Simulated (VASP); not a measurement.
# YCu5 (P6/mmm) in VASP: notebook, part 2 of 2

VASP 6.6.1.

## 3. Single point, r2SCAN

This run uses another cell than the first one, of 13.70 Å³/atom, 0.940 times its volume.

POSCAR reads:

```
YCu5
1.0
    4.8965218595      0.0000000000      0.0000000000
   -2.4482609297      4.2405123205      0.0000000000
    0.0000000000      0.0000000000      3.9575248300
Y Cu
1 5
Direct
    0.0000000000      0.0000000000      0.0000000000
    0.5000000000      0.0000000000      0.5000000000
    0.5000000000      0.5000000000      0.5000000000
    0.0000000000      0.5000000000      0.5000000000
    0.3333333333      0.6666666667      0.0000000000
    0.6666666667      0.3333333333      0.0000000000
```

INCAR.step1 reads:

```
SYSTEM = YCu5
PREC     = Accurate       ! precision mode
ENCUT    = 520            ! plane-wave cutoff, eV
ISMEAR   = -1             ! smearing method
SIGMA    = 0.1            ! smearing width, eV
LREAL    = .FALSE.        ! projectors in reciprocal space
LASPH    = .TRUE.         ! aspherical terms in the spheres
NELM     = 80             ! most SCF steps
NBANDS   = 42             ! bands
GGA      = PE             ! functional
ALGO     = Normal         ! electronic algorithm
EDIFF    = 1E-4           ! SCF threshold, eV
LWAVE    = .TRUE.         ! write WAVECAR
LCHARG   = .FALSE.        ! write CHGCAR
```

INCAR.step2 reads:

```
SYSTEM = YCu5
PREC     = Accurate       ! precision mode
ENCUT    = 520            ! plane-wave cutoff, eV
EDIFF    = 1E-7           ! SCF threshold, eV
ISMEAR   = -1             ! smearing method
SIGMA    = 0.1            ! smearing width, eV
LREAL    = .FALSE.        ! projectors in reciprocal space
LASPH    = .TRUE.         ! aspherical terms in the spheres
NELM     = 80             ! most SCF steps
ALGO     = Normal         ! electronic algorithm
ISIF     = 2              ! what is computed and relaxed
LWAVE    = .FALSE.        ! write WAVECAR
LCHARG   = .FALSE.        ! write CHGCAR
METAGGA  = R2SCAN         ! meta-GGA
LMIXTAU  = .TRUE.       
NBANDS   = 42             ! bands
ISTART   = 1
```

KPOINTS reads:

```
regular mesh
0
G
  8 8 8
  0 0 0
```

Potentials or basis: VASP PAW PBE potentials, release 64 (Y_sv, Cu).

Run with:

```
$ cat potpaw_PBE.64/Y_sv/POTCAR potpaw_PBE.64/Cu/POTCAR > POTCAR
$ cp INCAR.step1 INCAR
$ mpirun -np 1 vasp_std > vasp.out
$ cp INCAR.step2 INCAR
$ mpirun -np 1 vasp_std > vasp.out
```

OUTCAR:

```text
SYSTEM = YCu5
   PREC = Accurate
   ENCUT = 520
   EDIFF = 1E-7
   ISMEAR = -1
   LREAL = .FALSE.
   LASPH = .TRUE.
   NELM = 80
   ISIF = 2
   METAGGA = R2SCAN
   ISTART = 1

 ion  position               nearest neighbor table
   1  0.000  0.000  0.000-   5 2.83   6 2.83   5 2.83   6 2.83   6 2.83   5 2.83   4 3.15   4 3.15
                             4 3.15   4 3.15   2 3.15   2 3.15   2 3.15   2 3.15   3 3.15   3 3.15
   2  0.500  0.000  0.500-   5 2.43   6 2.43   5 2.43   6 2.43   3 2.45   3 2.45   4 2.45   4 2.45
                             1 3.15   1 3.15   1 3.15   1 3.15
   3  0.500  0.500  0.500-   5 2.43   6 2.43   5 2.43   6 2.43   2 2.45   2 2.45   4 2.45   4 2.45
                             1 3.15   1 3.15   1 3.15   1 3.15
   4  0.000  0.500  0.500-   5 2.43   6 2.43   5 2.43   6 2.43   3 2.45   3 2.45   2 2.45   2 2.45
                             1 3.15   1 3.15   1 3.15   1 3.15
   5  0.333  0.667  0.000-   2 2.43   2 2.43   4 2.43   4 2.43   3 2.43   3 2.43   1 2.83   1 2.83
                             1 2.83
   6  0.667  0.333  0.000-   2 2.43   2 2.43   4 2.43   4 2.43   3 2.43   3 2.43   1 2.83   1 2.83
                             1 2.83

  LATTYP: Found a hexagonal cell.
 ALAT       =     4.8965218595
 C/A-ratio  =     0.8082318314

  Lattice vectors:

 A1 = (   4.8965218595,   0.0000000000,   0.0000000000)
 A2 = (  -2.4482609297,   4.2405123205,   0.0000000000)
 A3 = (   0.0000000000,   0.0000000000,   3.9575248300)

Analysis of symmetry for initial positions (statically):
=====================================================================
 Subroutine PRICEL returns:
 Original cell was already a primitive cell.

 Routine SETGRP: Setting up the symmetry group for a
 hexagonal supercell.

 Subroutine GETGRP returns: Found 24 space group operations
 (whereof 24 operations were pure point group operations)
 out of a pool of 24 trial point group operations.

The static configuration has the point symmetry D_6h.

Analysis of symmetry for dynamics (positions and initial velocities):
=====================================================================
 Subroutine PRICEL returns:
 Original cell was already a primitive cell.

 Routine SETGRP: Setting up the symmetry group for a
 hexagonal supercell.

 Subroutine GETGRP returns: Found 24 space group operations
 (whereof 24 operations were pure point group operations)
 out of a pool of 24 trial point group operations.

The dynamic configuration has the point symmetry D_6h.

 Subroutine INISYM returns: Found 24 space group operations
 (whereof 24 operations are pure point group operations),
 and found     1 'primitive' translations

----------------------------------------------------------------------------------------

                                     Primitive cell

  volume of cell :      82.1731

  direct lattice vectors                    reciprocal lattice vectors
     4.896521859  0.000000000  0.000000000     0.204226598  0.117910281  0.000000000
    -2.448260930  4.240512320  0.000000000     0.000000000  0.235820562  0.000000000
     0.000000000  0.000000000  3.957524830     0.000000000  0.000000000  0.252683190

  length of vectors
[... 46 lines left out ...]
            Coordinates               Weight
  0.000000  0.000000  0.000000      1.000000
  0.125000  0.000000  0.000000      6.000000
  0.250000  0.000000  0.000000      6.000000
  0.375000  0.000000  0.000000      6.000000
  0.500000  0.000000  0.000000      3.000000
  0.125000  0.125000  0.000000      6.000000
[... 16 lines left out ...]
  0.250000  0.000000  0.250000     12.000000
  0.375000  0.000000  0.250000     12.000000
 [... further k-points ...]
   k-points           NKPTS =     50   k-points in BZ     NKDIM =     50   number of bands    NBANDS=     42
   number of dos      NEDOS =    301   number of ions     NIONS =      6
   total plane-waves  NPLWV =  38880
   dimension x,y,z NGX =    36 NGY =   36 NGZ =   30
   dimension x,y,z NGXF=    72 NGYF=   72 NGZF=   60
   ions per type =               1   5
   NGX,Y,Z   is equivalent  to a cutoff of  12.22, 12.22, 12.60 a.u.
   NGXF,Y,Z  is equivalent  to a cutoff of  24.45, 24.45, 25.20 a.u.
 SYSTEM =  YCu5
   PREC   = accura    normal or accurate (medium, high low for compatibility)
   ISTART =      1    job   : 0-new  1-cont  2-samecut
   ICHARG =      0    charge: 1-file 2-atom 10-const
   ISPIN  =      1    spin polarized calculation?
   LNONCOLLINEAR =      F non collinear calculations
   LSORBIT =      F    spin-orbit coupling
   LASPH  =      T    aspherical Exc in radial PAW
   ENCUT  =  520.0 eV  38.22 Ry    6.18 a.u.   9.10  9.10  7.36*2*pi/ulx,y,z
   NELM   =     80;   NELMIN=  2; NELMDL=  0     # of ELM steps
   EDIFF  = 0.1E-06   stopping-criterion for ELM
   LREAL  =      F    real-space projection
   EDIFFG = 0.1E-05   stopping-criterion for IOM
   NSW    =      0    number of steps for IOM
   IBRION =     -1    ionic relax: 0-MD 1-quasi-New 2-CG
   NFREE  =      0    steps in history (QN), initial steepest desc. (CG)
   ISIF   =      2    stress and relaxation
   ISYM   =      2    0-nonsym 1-usesym 2-fastsym
   POTIM  = 0.5000    time-step for ionic-motion
   TEBEG  =    0.0;   TEEND  =   0.0 temperature during run
   PSTRESS=    0.0 pullay stress
   NELECT =      66.0000    total number of electrons
   NUPDOWN=      -1.0000    fix difference up-down
   EMIN   =  10.00;   EMAX   =-10.00  energy-range for DOS
   EFERMI =   0.00;   METHOD = LEGACY
   ISMEAR =    -1;   SIGMA  =   0.10  broadening in eV -4-tet -1-fermi 0-gaus
   EFERMI_NEDOS =   21; number of points for ismear=-14 and -15
   IALGO  =     38    algorithm
   IMIX   =      4    mixing-type and parameters
     AMIX     =   0.40;   BMIX     =  1.00
     AMIX_MAG =   1.60;   BMIX_MAG =  1.00
  volume/ion in A,a.u.               =      13.70        92.42
  Fermi-wavevector in a.u.,A,eV,Ry     =   1.521760  2.875710 31.507752  2.315754
  Thomas-Fermi vector in A             =   2.630432
   LORBIT       =      0    0 simple, 1 ext, 2 COOP (PROOUT), +10 PAW based schemes
   METAGGA = R2SCAN    functional components
   LHFCALC =     F    Hartree Fock is set to
   AEXX    =    0.0000 exact exchange contribution
   IVDW    =     0    specifies the selected vdW correction
   LEPSILON=     F    determine dielectric tensor
   LRPA    =     F    only Hartree local field effects (RPA)
 non-spin polarized calculation
  energy-cutoff  :      520.00
  volume of cell :       82.17
 maximum number of plane-waves:      2242
   NGX = 19   NGY = 19   NGZ = 15

 number of electron      66.0000056 magnetization

 Free energy of the ion-electron system (eV)
  ---------------------------------------------------
  ext. energy  EPLUGINS =         0.00000000
  ---------------------------------------------------
  free energy    TOTEN  =       -75.49001040 eV

  energy without entropy =      -75.39396344  energy(sigma->0) =      -75.44198692

 E-fermi :   7.0439     XC(G=0): -13.1325

 val. band max:        7.0257012221   @ k =   0.3750   0.2500   0.5000
 cond. band min:       7.0531545410   @ k =   0.0000   0.0000   0.0000
 fundamental gap:      0.0274533189
 Fermi energy:         7.0439216950

 k-point     1 :       0.0000    0.0000    0.0000
  band No.  band energies     occupation
      1     -37.0694      2.00000
      2     -16.4560      2.00000
      3     -16.4560      2.00000
      4     -16.4169      2.00000
      5      -2.2689      2.00000
      6       1.4374      2.00000
[... 1069 lines left out ...]
     41      14.6456      0.00000
     42      14.8140      0.00000

 [... further k-points ...]

------------------------ aborting loop because EDIFF is reached ----------------------------------------

  FORCE on cell =-STRESS in cart. coord.  units (eV):
  Direction    XX          YY          ZZ          XY          YZ          ZX
  --------------------------------------------------------------------------------------
  -------------------------------------------------------------------------------------
  Total        4.5945056      4.5945056      5.0441279      0.0000000     -0.0000000     -0.0000000
  in kB       89.5817801     89.5817801     98.3483309      0.0000000     -0.0000000     -0.0000000
  external PRESSURE =      92.5039637 kB  Pullay stress =       0.0000000 kB

 VOLUME and BASIS-vectors are now :
 -----------------------------------------------------------------------------
  energy-cutoff  :      520.00
  volume of cell :       82.17
      direct lattice vectors                 reciprocal lattice vectors
     4.896521859  0.000000000  0.000000000     0.204226598  0.117910281  0.000000000
    -2.448260930  4.240512320  0.000000000     0.000000000  0.235820562  0.000000000
     0.000000000  0.000000000  3.957524830     0.000000000  0.000000000  0.252683190

 POSITION                                       TOTAL-FORCE (eV/Angst)
 -----------------------------------------------------------------------------------
      0.00000      0.00000      0.00000        -0.000000      0.000000     -0.000000
      2.44826      0.00000      1.97876        -0.000000      0.000000     -0.000000
      1.22413      2.12026      1.97876        -0.000000      0.000000     -0.000000
     -1.22413      2.12026      1.97876        -0.000000      0.000000     -0.000000
     -0.00000      2.82701      0.00000         0.000000     -0.000000     -0.000000
      2.44826      1.41350      0.00000        -0.000000      0.000000      0.000000
 -----------------------------------------------------------------------------------
    total drift:                                0.000000      0.000000      0.000000

  FREE ENERGIE OF THE ION-ELECTRON SYSTEM (eV)
  ---------------------------------------------------
  free  energy   TOTEN  =       -75.4900104012 eV

  energy  without entropy=      -75.3939634387  energy(sigma->0) =      -75.44198692
```

Wall time 15 min (1 thread of Oxide Virtual Turin-like, shared host); peak memory 0.28 GiB.

What came out:

| Quantity | Value |
| --- | --- |
| Free energy | -75.4900 eV |
| Pressure | 9.3 GPa |
| Band gap on the k mesh | zero (band 33 reaches 7.90 eV, above the bottom of band 34 at 6.42 eV) |

Caveat: the PAW data sets were made with another functional, which shifts forces and pressure a little.

## 4. Single point, r2SCAN

This run uses another cell than the first one, of 13.99 Å³/atom, 0.960 times its volume.

POSCAR: that of step 3 with these lines changed.

```diff
@@ -2,5 +2,5 @@
 1.0
-    4.8965218595      0.0000000000      0.0000000000
-   -2.4482609297      4.2405123205      0.0000000000
-    0.0000000000      0.0000000000      3.9575248300
+    4.9310055486     -0.0000000029      0.0000000000
+   -2.4655027718      4.2703760727      0.0000000000
+    0.0000000000      0.0000000000      3.9853956400
 Y Cu
```

INCAR.step1 reads:

```
SYSTEM = YCu5
PREC = Accurate ; ENCUT = 520
ISMEAR = -1 ; SIGMA = 0.1
LREAL = .FALSE. ; LASPH = .TRUE.
NELM = 100 ; NBANDS = 42
GGA = PE ; ALGO = Normal
EDIFF = 1E-4 ; LWAVE = .TRUE.
LCHARG = .FALSE.
```

INCAR.step2 reads:

```
SYSTEM = YCu5
PREC = Accurate ; ENCUT = 520
EDIFF = 1E-7 ; ISMEAR = -1
SIGMA = 0.1 ; LREAL = .FALSE.
LASPH = .TRUE. ; NELM = 100
ALGO = Normal ; ISIF = 2
LWAVE = .FALSE. ; LCHARG = .FALSE.
METAGGA = R2SCAN ; LMIXTAU = .TRUE.
NBANDS = 42 ; ISTART = 1
```

KPOINTS reads:

```
Automatic mesh
0
G
  8 8 8
  0 0 0
```

Run with:

```
$ cat potpaw_PBE.64/Y_sv/POTCAR potpaw_PBE.64/Cu/POTCAR > POTCAR
$ cp INCAR.step1 INCAR
$ mpirun -np 1 vasp_std > vasp.out
$ cp INCAR.step2 INCAR
$ mpirun -np 1 vasp_std > vasp.out
```

Run time: 26 min. Hardware: 1 thread of Oxide Virtual Turin-like, shared host; peak memory 0.3 GiB.

It converged, with:

* Free energy: -75.5731 eV
* Pressure: 5.8 GPa
* Band gap on the k mesh: zero (band 33 reaches 7.67 eV, above the bottom of band 34 at 6.23 eV)

Stress tensor (GPa, compression positive):
```
5.66 0.00 0.00
0.00 5.66 0.00
0.00 0.00 6.10
```

Levels at points of the mesh, in eV from the Fermi level:
```
           k point  band 29  band 30  band 31  band 32  band 33  band 34  band 35  band 36  band 37  band 38
(0.00, 0.00, 0.00)    -1.87    -1.80    -0.43     0.01     0.01     0.34     1.02     1.46     1.46     3.63
(0.50, 0.00, 0.00)    -2.58    -2.55    -1.87    -0.94    -0.09     0.99     1.75     2.21     3.30     4.79
(0.00, 0.00, 0.50)    -1.87    -1.87    -1.80    -0.83    -0.83    -0.23     0.09     0.09     4.65     4.77
(0.50, 0.00, 0.50)    -2.36    -1.90    -1.86    -1.81    -1.39     0.70     1.06     1.14     2.77     2.95
```

Caveat: the PAW data sets were made with another functional, which shifts forces and pressure a little.

## 5. Overview

| cell | k mesh | gap on the mesh (eV) | pressure (GPa) |
| --- | --- | --- | --- |
| a = 4.999, b = 4.999, c = 4.040 Å, angles 90.0, 90.0, 120.0°, 6 atoms | 7 × 7 × 8 | none | 0.3 |
| a = 4.897, b = 4.897, c = 3.958 Å, angles 90.0, 90.0, 120.0°, 6 atoms | 8 × 8 × 8 | none | 9.3 |
| a = 4.931, b = 4.931, c = 3.985 Å, angles 90.0, 90.0, 120.0°, 6 atoms | 8 × 8 × 8 | none | 5.8 |

Alike in all rows: task single point; level r2SCAN; potentials or basis VASP PAW PBE potentials, release 64 (Y_sv, Cu); no spin polarisation; cutoff (eV) 520; smearing fermi-dirac 0.1 eV.

Caveats: the PAW data sets were made with another functional, which shifts forces and pressure a little.

Absolute energies hang on the potentials; compare differences alone.
